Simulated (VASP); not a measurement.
# ZnPt3 (Pm-3m) in VASP: settings compared

ZnPt3 is run at these levels: PBEsol, BLYP+D3(BJ); tasks: relaxation of cell and atoms, single point.

Everything below comes from runs of VASP 6.6.1. Logs are shortened: lines on timing, memory, paths and dates and some standing lists are left out, and cuts for length are marked.

## 1. The cell of the first run

The structure is cubic, space group Pm-3m (No. 221). Conventional cell: a = 3.893 Å, b = 3.893 Å, c = 3.893 Å, α = 90.00°, β = 90.00°, γ = 90.00°. Zn (site symmetry m-3m) has 12 Pt at 2.75 Å within 3.6 Å. Pt (site symmetry 4/mmm) has 4 Zn at 2.75 Å and 8 Pt at 2.75 Å within 3.6 Å.

## 2. Relaxation of cell and atoms, PBEsol

INCAR

```
PREC = Accurate ; ENCUT = 500
EDIFF = 1E-7 ; ISMEAR = -1
SIGMA = 0.15 ; LREAL = F
LASPH = T ; NELM = 120
ALGO = Normal ; ISIF = 3
LWAVE = F ; LCHARG = F
GGA = PS ; IBRION = 2
NSW = 50 ; EDIFFG = -0.01
GGA_COMPAT = F ; NELMIN = 4
```

KPOINTS

```
regular mesh
0
Gamma
  6 6 6
```

POSCAR

```
ZnPt3
1.0
    3.8930000000      0.0000000000      0.0000000000
    0.0000000000      3.8930000000      0.0000000000
    0.0000000000      0.0000000000      3.8930000000
Zn Pt
1 3
Direct
    0.0000000000      0.0000000000      0.0000000000
    0.0000000000      0.5000000000      0.5000000000
    0.5000000000      0.0000000000      0.5000000000
    0.5000000000      0.5000000000      0.0000000000
```

Potentials or basis: VASP PAW PBE potentials, release 64 (Zn, Pt).

On the command line:

```
$ cat potpaw_PBE.64/Zn/POTCAR potpaw_PBE.64/Pt/POTCAR > POTCAR
$ mpirun -np 1 vasp_std > vasp.out
```

OUTCAR:

```text
PREC = Accurate
   ENCUT = 500
   EDIFF = 1E-7
   ISMEAR = -1
   LREAL = F
   LASPH = T
   NELM = 120
   ISIF = 3
   GGA = PS
   IBRION = 2
   NSW = 50
   EDIFFG = -0.01
   NELMIN = 4

 ion  position               nearest neighbor table
   1  0.000  0.000  0.000-   2 2.75   3 2.75   4 2.75   2 2.75   3 2.75   2 2.75   4 2.75   2 2.75
                             3 2.75   4 2.75   3 2.75   4 2.75
   2  0.000  0.500  0.500-   1 2.75   3 2.75   4 2.75   1 2.75   4 2.75   1 2.75   3 2.75   1 2.75
                             3 2.75   4 2.75   4 2.75   3 2.75
   3  0.500  0.000  0.500-   1 2.75   2 2.75   4 2.75   1 2.75   4 2.75   2 2.75   4 2.75   4 2.75
                             1 2.75   2 2.75   1 2.75   2 2.75
   4  0.500  0.500  0.000-   1 2.75   2 2.75   3 2.75   2 2.75   3 2.75   1 2.75   3 2.75   3 2.75
                             1 2.75   2 2.75   2 2.75   1 2.75

  LATTYP: Found a simple cubic cell.
 ALAT       =     3.8930000000

  Lattice vectors:

 A1 = (   3.8930000000,   0.0000000000,   0.0000000000)
 A2 = (   0.0000000000,   3.8930000000,   0.0000000000)
 A3 = (   0.0000000000,   0.0000000000,   3.8930000000)

Analysis of symmetry for initial positions (statically):
=====================================================================
 Subroutine PRICEL returns:
 Original cell was already a primitive cell.

 Routine SETGRP: Setting up the symmetry group for a
 simple cubic supercell.

 Subroutine GETGRP returns: Found 48 space group operations
 (whereof 48 operations were pure point group operations)
 out of a pool of 48 trial point group operations.

The static configuration has the point symmetry O_h .

Analysis of symmetry for dynamics (positions and initial velocities):
=====================================================================
 Subroutine PRICEL returns:
 Original cell was already a primitive cell.

 Routine SETGRP: Setting up the symmetry group for a
 simple cubic supercell.

 Subroutine GETGRP returns: Found 48 space group operations
 (whereof 48 operations were pure point group operations)
 out of a pool of 48 trial point group operations.

The dynamic configuration has the point symmetry O_h .

 Subroutine INISYM returns: Found 48 space group operations
 (whereof 48 operations are pure point group operations),
 and found     1 'primitive' translations

----------------------------------------------------------------------------------------

                                     Primitive cell

  volume of cell :      59.0002

  direct lattice vectors                    reciprocal lattice vectors
     3.893000000  0.000000000  0.000000000     0.256871307  0.000000000  0.000000000
     0.000000000  3.893000000  0.000000000     0.000000000  0.256871307  0.000000000
     0.000000000  0.000000000  3.893000000     0.000000000  0.000000000  0.256871307

  length of vectors
     3.893000000  3.893000000  3.893000000     0.256871307  0.256871307  0.256871307

  position of ions in fractional coordinates (direct lattice)
     0.000000000  0.000000000  0.000000000
     0.000000000  0.500000000  0.500000000
     0.500000000  0.000000000  0.500000000
     0.500000000  0.500000000  0.000000000

  ion indices of the primitive-cell ions
   primitive index   ion index
                 1           1
                 2           2
                 3           3
                 4           4

----------------------------------------------------------------------------------------

 KPOINTS: regular mesh

Automatic generation of k-mesh.
 Grid dimensions read from file:
 generate k-points for:    6    6    6

 Generating k-lattice:

  Cartesian coordinates                     Fractional coordinates (reciprocal lattice)
     0.042811885  0.000000000  0.000000000     0.166666667  0.000000000  0.000000000
     0.000000000  0.042811885  0.000000000     0.000000000  0.166666667  0.000000000
     0.000000000  0.000000000  0.042811885     0.000000000  0.000000000  0.166666667

  Length of vectors
     0.042811885  0.042811885  0.042811885

  Shift w.r.t. Gamma in fractional coordinates (k-lattice)
     0.000000000  0.000000000  0.000000000

 Subroutine IBZKPT returns following result:
 ===========================================

 Found     20 irreducible k-points:

 Following reciprocal coordinates:
            Coordinates               Weight
  0.000000  0.000000  0.000000      1.000000
  0.166667  0.000000  0.000000      6.000000
  0.333333  0.000000  0.000000      6.000000
  0.500000  0.000000  0.000000      3.000000
  0.166667  0.166667  0.000000     12.000000
  0.333333  0.166667  0.000000     24.000000
[... 12 lines left out ...]
  0.500000  0.500000  0.333333      6.000000
  0.500000  0.500000  0.500000      1.000000
   k-points           NKPTS =     20   k-points in BZ     NKDIM =     20   number of bands    NBANDS=     25
   number of dos      NEDOS =    301   number of ions     NIONS =      4
   total plane-waves  NPLWV =  21952
   dimension x,y,z NGX =    28 NGY =   28 NGZ =   28
   dimension x,y,z NGXF=    56 NGYF=   56 NGZF=   56
   ions per type =               1   3
   NGX,Y,Z   is equivalent  to a cutoff of  11.96, 11.96, 11.96 a.u.
   NGXF,Y,Z  is equivalent  to a cutoff of  23.91, 23.91, 23.91 a.u.
 SYSTEM =  unknown system
   PREC   = accura    normal or accurate (medium, high low for compatibility)
   ISTART =      0    job   : 0-new  1-cont  2-samecut
   ICHARG =      2    charge: 1-file 2-atom 10-const
   ISPIN  =      1    spin polarized calculation?
   LNONCOLLINEAR =      F non collinear calculations
   LSORBIT =      F    spin-orbit coupling
   LASPH  =      T    aspherical Exc in radial PAW
   ENCUT  =  500.0 eV  36.75 Ry    6.06 a.u.   7.10  7.10  7.10*2*pi/ulx,y,z
   NELM   =    120;   NELMIN=  4; NELMDL= -5     # of ELM steps
   EDIFF  = 0.1E-06   stopping-criterion for ELM
   LREAL  =      F    real-space projection
   EDIFFG = -.1E-01   stopping-criterion for IOM
   NSW    =     50    number of steps for IOM
   IBRION =      2    ionic relax: 0-MD 1-quasi-New 2-CG
   NFREE  =      1    steps in history (QN), initial steepest desc. (CG)
   ISIF   =      3    stress and relaxation
   ISYM   =      2    0-nonsym 1-usesym 2-fastsym
   POTIM  = 0.5000    time-step for ionic-motion
   TEBEG  =    0.0;   TEEND  =   0.0 temperature during run
   PSTRESS=    0.0 pullay stress
   NELECT =      42.0000    total number of electrons
   NUPDOWN=      -1.0000    fix difference up-down
   EMIN   =  10.00;   EMAX   =-10.00  energy-range for DOS
   EFERMI =   0.00;   METHOD = LEGACY
   ISMEAR =    -1;   SIGMA  =   0.15  broadening in eV -4-tet -1-fermi 0-gaus
   EFERMI_NEDOS =   21; number of points for ismear=-14 and -15
   IALGO  =     38    algorithm
   IMIX   =      4    mixing-type and parameters
     AMIX     =   0.40;   BMIX     =  1.00
     AMIX_MAG =   1.60;   BMIX_MAG =  1.00
  volume/ion in A,a.u.               =      14.75        99.54
  Fermi-wavevector in a.u.,A,eV,Ry     =   1.461751  2.762310 29.071803  2.136717
  Thomas-Fermi vector in A             =   2.578046
   LORBIT       =      0    0 simple, 1 ext, 2 COOP (PROOUT), +10 PAW based schemes
   GGA     = PS    functional components
   LHFCALC =     F    Hartree Fock is set to
   AEXX    =    0.0000 exact exchange contribution
   IVDW    =     0    specifies the selected vdW correction
   LEPSILON=     F    determine dielectric tensor
   LRPA    =     F    only Hartree local field effects (RPA)
 conjugate gradient relaxation of ions
 non-spin polarized calculation
  energy-cutoff  :      500.00
  volume of cell :       59.00
 maximum number of plane-waves:      1518
   NGX = 15   NGY = 15   NGZ = 15

--------------------------------------- Ionic step        1  -------------------------------------------

 number of electron      41.9999980 magnetization

 Free energy of the ion-electron system (eV)
  ---------------------------------------------------
  ext. energy  EPLUGINS =         0.00000000
  ---------------------------------------------------
  free energy    TOTEN  =       -23.86526282 eV

  energy without entropy =      -23.63120670  energy(sigma->0) =      -23.74823476

------------------------ aborting loop because EDIFF is reached ----------------------------------------

  FORCE on cell =-STRESS in cart. coord.  units (eV):
  Direction    XX          YY          ZZ          XY          YZ          ZX
  --------------------------------------------------------------------------------------
  -------------------------------------------------------------------------------------
  Total       -1.0840969     -1.0840969     -1.0840969     -0.0000000     -0.0000000     -0.0000000
  in kB      -29.4391634    -29.4391634    -29.4391634     -0.0000000     -0.0000000     -0.0000000
  external PRESSURE =     -29.4391634 kB  Pullay stress =       0.0000000 kB

 VOLUME and BASIS-vectors are now :
 -----------------------------------------------------------------------------
  energy-cutoff  :      500.00
  volume of cell :       59.00
      direct lattice vectors                 reciprocal lattice vectors
     3.893000000  0.000000000  0.000000000     0.256871307  0.000000000  0.000000000
     0.000000000  3.893000000  0.000000000     0.000000000  0.256871307  0.000000000
     0.000000000  0.000000000  3.893000000     0.000000000  0.000000000  0.256871307
[... 39 lines left out ...]
 POSITION                                       TOTAL-FORCE (eV/Angst)
 -----------------------------------------------------------------------------------
      0.00000      0.00000      0.00000        -0.000000      0.000000      0.000000
      0.00000      1.92105      1.92105        -0.000000     -0.000000      0.000000
      1.92105     -0.00000      1.92105         0.000000     -0.000000      0.000000
      1.92105      1.92105     -0.00000        -0.000000      0.000000      0.000000
 -----------------------------------------------------------------------------------
    total drift:                               -0.000000      0.000000      0.000000

  FREE ENERGIE OF THE ION-ELECTRON SYSTEM (eV)
  ---------------------------------------------------
  free  energy   TOTEN  =       -23.8385539086 eV

  energy  without entropy=      -23.6183664018  energy(sigma->0) =      -23.72846016

--------------------------------------- Ionic step        3  -------------------------------------------

 number of electron      41.9999963 magnetization

 Free energy of the ion-electron system (eV)
  ---------------------------------------------------
  ext. energy  EPLUGINS =         0.00000000
  ---------------------------------------------------
  free energy    TOTEN  =       -23.87204578 eV

  energy without entropy =      -23.64237225  energy(sigma->0) =      -23.75720902

 E-fermi :   9.2381     XC(G=0): -13.3740

 val. band max:        9.2338059629   @ k =   0.3333   0.1667   0.1667
 cond. band min:       9.2393057729   @ k =   0.5000   0.5000   0.1667
 fundamental gap:      0.0054998099
 Fermi energy:         9.2381230148

 k-point     1 :       0.0000    0.0000    0.0000
  band No.  band energies     occupation
      1      -1.0781      2.00000
      2       1.7586      2.00000
      3       1.7586      2.00000
      4       2.0033      2.00000
      5       2.0109      2.00000
      6       2.0109      2.00000
[... 17 lines left out ...]
     24      10.3578      0.00115
     25      16.2422      0.00000
[... 552 lines left out ...]
 POSITION                                       TOTAL-FORCE (eV/Angst)
 -----------------------------------------------------------------------------------
      0.00000      0.00000      0.00000        -0.000000      0.000000      0.000000
      0.00000      1.93851      1.93851        -0.000000     -0.000000      0.000000
      1.93851     -0.00000      1.93851         0.000000     -0.000000      0.000000
      1.93851      1.93851     -0.00000         0.000000      0.000000      0.000000
 -----------------------------------------------------------------------------------
    total drift:                               -0.000000      0.000000      0.000000

  FREE ENERGIE OF THE ION-ELECTRON SYSTEM (eV)
  ---------------------------------------------------
  free  energy   TOTEN  =       -23.8720457783 eV

  energy  without entropy=      -23.6423722547  energy(sigma->0) =      -23.75720902

 reached required accuracy - stopping structural energy minimisation
```

Wall time 98 s (1 thread of Intel Xeon 8481C, shared host); peak memory 0.18 GiB.

Results:

| Quantity | Value |
| --- | --- |
| Free energy | -23.8720 eV |
| Relaxed volume | 14.57 Å³/atom |
| Relaxed cell | a = 3.877 Å, b = 3.877 Å, c = 3.877 Å, α = 90.00°, β = 90.00°, γ = 90.00° |
| Space group after relaxing (to 0.1 Å) | Pm-3m (No. 221) |
| Energy gained by relaxing | 1.7 meV/atom |
| Ionic steps | 3 |
| Pressure after relaxing | 0.0 GPa |
| Band gap on the k mesh | zero (bands 21 and 22 overlap by 1.09 eV) |

Step by step:
```csv
step,energy change (eV),largest force (eV/Å),pressure (GPa),volume (Å³)
1,0.0000,0.0000,-2.94,59.00
2,0.0267,0.0000,7.11,56.72
3,-0.0068,0.0000,-0.03,58.28
```

Final structure:
```yaml
crystal:
  lattice:
    - [3.87702, 0.00000, 0.00000]
    - [0.00000, 3.87702, 0.00000]
    - [0.00000, 0.00000, 3.87702]
  atoms:
    - { symbol: Zn, position: [0.00000, 0.00000, 0.00000] }
    - { symbol: Pt, position: [0.00000, 0.50000, 0.50000] }
    - { symbol: Pt, position: [0.50000, 0.00000, 0.50000] }
    - { symbol: Pt, position: [0.50000, 0.50000, 0.00000] }
```

Caveat: the PAW data sets were made with another functional, which shifts forces and pressure a little; spin-orbit coupling is left out, which moves the levels of the heavy elements.

## 3. Single point, BLYP+D3(BJ)

This run uses another cell than the first one, of 14.84 Å³/atom.

INCAR

```
SYSTEM = ZnPt3
PREC = Accurate ; ENCUT = 500
EDIFF = 1E-6 ; ISMEAR = -1
SIGMA = 0.15 ; LREAL = .False.
LASPH = .True. ; NELM = 120
ALGO = Normal ; ISIF = 2
LWAVE = .False. ; LCHARG = .False.
GGA = B5 ; ALDAX = 1.0
AGGAX = 1.0 ; AGGAC = 1.0
ALDAC = 0.0 ; IVDW = 12
VDW_S6 = 1.0 ; VDW_S8 = 2.6996
VDW_A1 = 0.4298 ; VDW_A2 = 4.2359
NBANDS = 29 ; GGA_COMPAT = .False.
```

KPOINTS

```
Automatic mesh
0
Gamma
  6 6 6
  0 0 0
```

POSCAR

```
ZnPt3
1.0
    3.9007251144      0.0000000000      0.0000000000
    0.0000000000      3.9007251144      0.0000000000
    0.0000000000      0.0000000000      3.9007251144
Zn Pt
1 3
Direct
    0.0000000000      0.0000000000      0.0000000000
    0.0000000000      0.5000000000      0.5000000000
    0.5000000000      0.0000000000      0.5000000000
    0.5000000000      0.5000000000      0.0000000000
```

Potentials or basis: VASP PAW PBE potentials, release 64 (Zn, Pt).

On the command line:

```
$ cat potpaw_PBE.64/Zn/POTCAR potpaw_PBE.64/Pt/POTCAR > POTCAR
$ mpirun -np 1 vasp_std > vasp.out
```

Run time: 25 s. Hardware: 1 thread of Intel Xeon 8481C, shared host; peak memory 0.18 GiB.

Results (log left out):

```
Free energy                : -22.7760 eV
Pressure                   : 1.3 GPa
Band gap on the k mesh     : zero (bands 21 and 22 overlap by 1.04 eV)
Dispersion energy per atom : -1.585 eV
```

Levels at points of the mesh, in eV from the Fermi level:
```
           k point  band 17  band 18  band 19  band 20  band 21  band 22  band 23  band 24  band 25  band 26
(0.00, 0.00, 0.00)    -0.73     0.27     0.74     0.74     0.74     1.34     1.34     1.34     6.63     8.11
(0.50, 0.00, 0.00)    -2.28    -1.94    -1.94    -1.73    -0.63     0.75     4.96     7.03     7.03     7.17
(0.50, 0.50, 0.00)    -2.38    -2.36    -1.56    -1.36    -1.33     0.10     2.00     2.00     8.12    10.26
(0.50, 0.50, 0.50)    -1.30    -0.91    -0.91    -0.91     0.03     0.29     0.29     0.29     4.19     5.04
```

Caveat: the dispersion term is far too large for a dense solid, which distorts pressure and volume; the PAW data sets were made with another functional, which shifts forces and pressure a little; spin-orbit coupling is left out, which moves the levels of the heavy elements.

The gap in the log of VASP goes by the Fermi energy; the results here count the filled bands.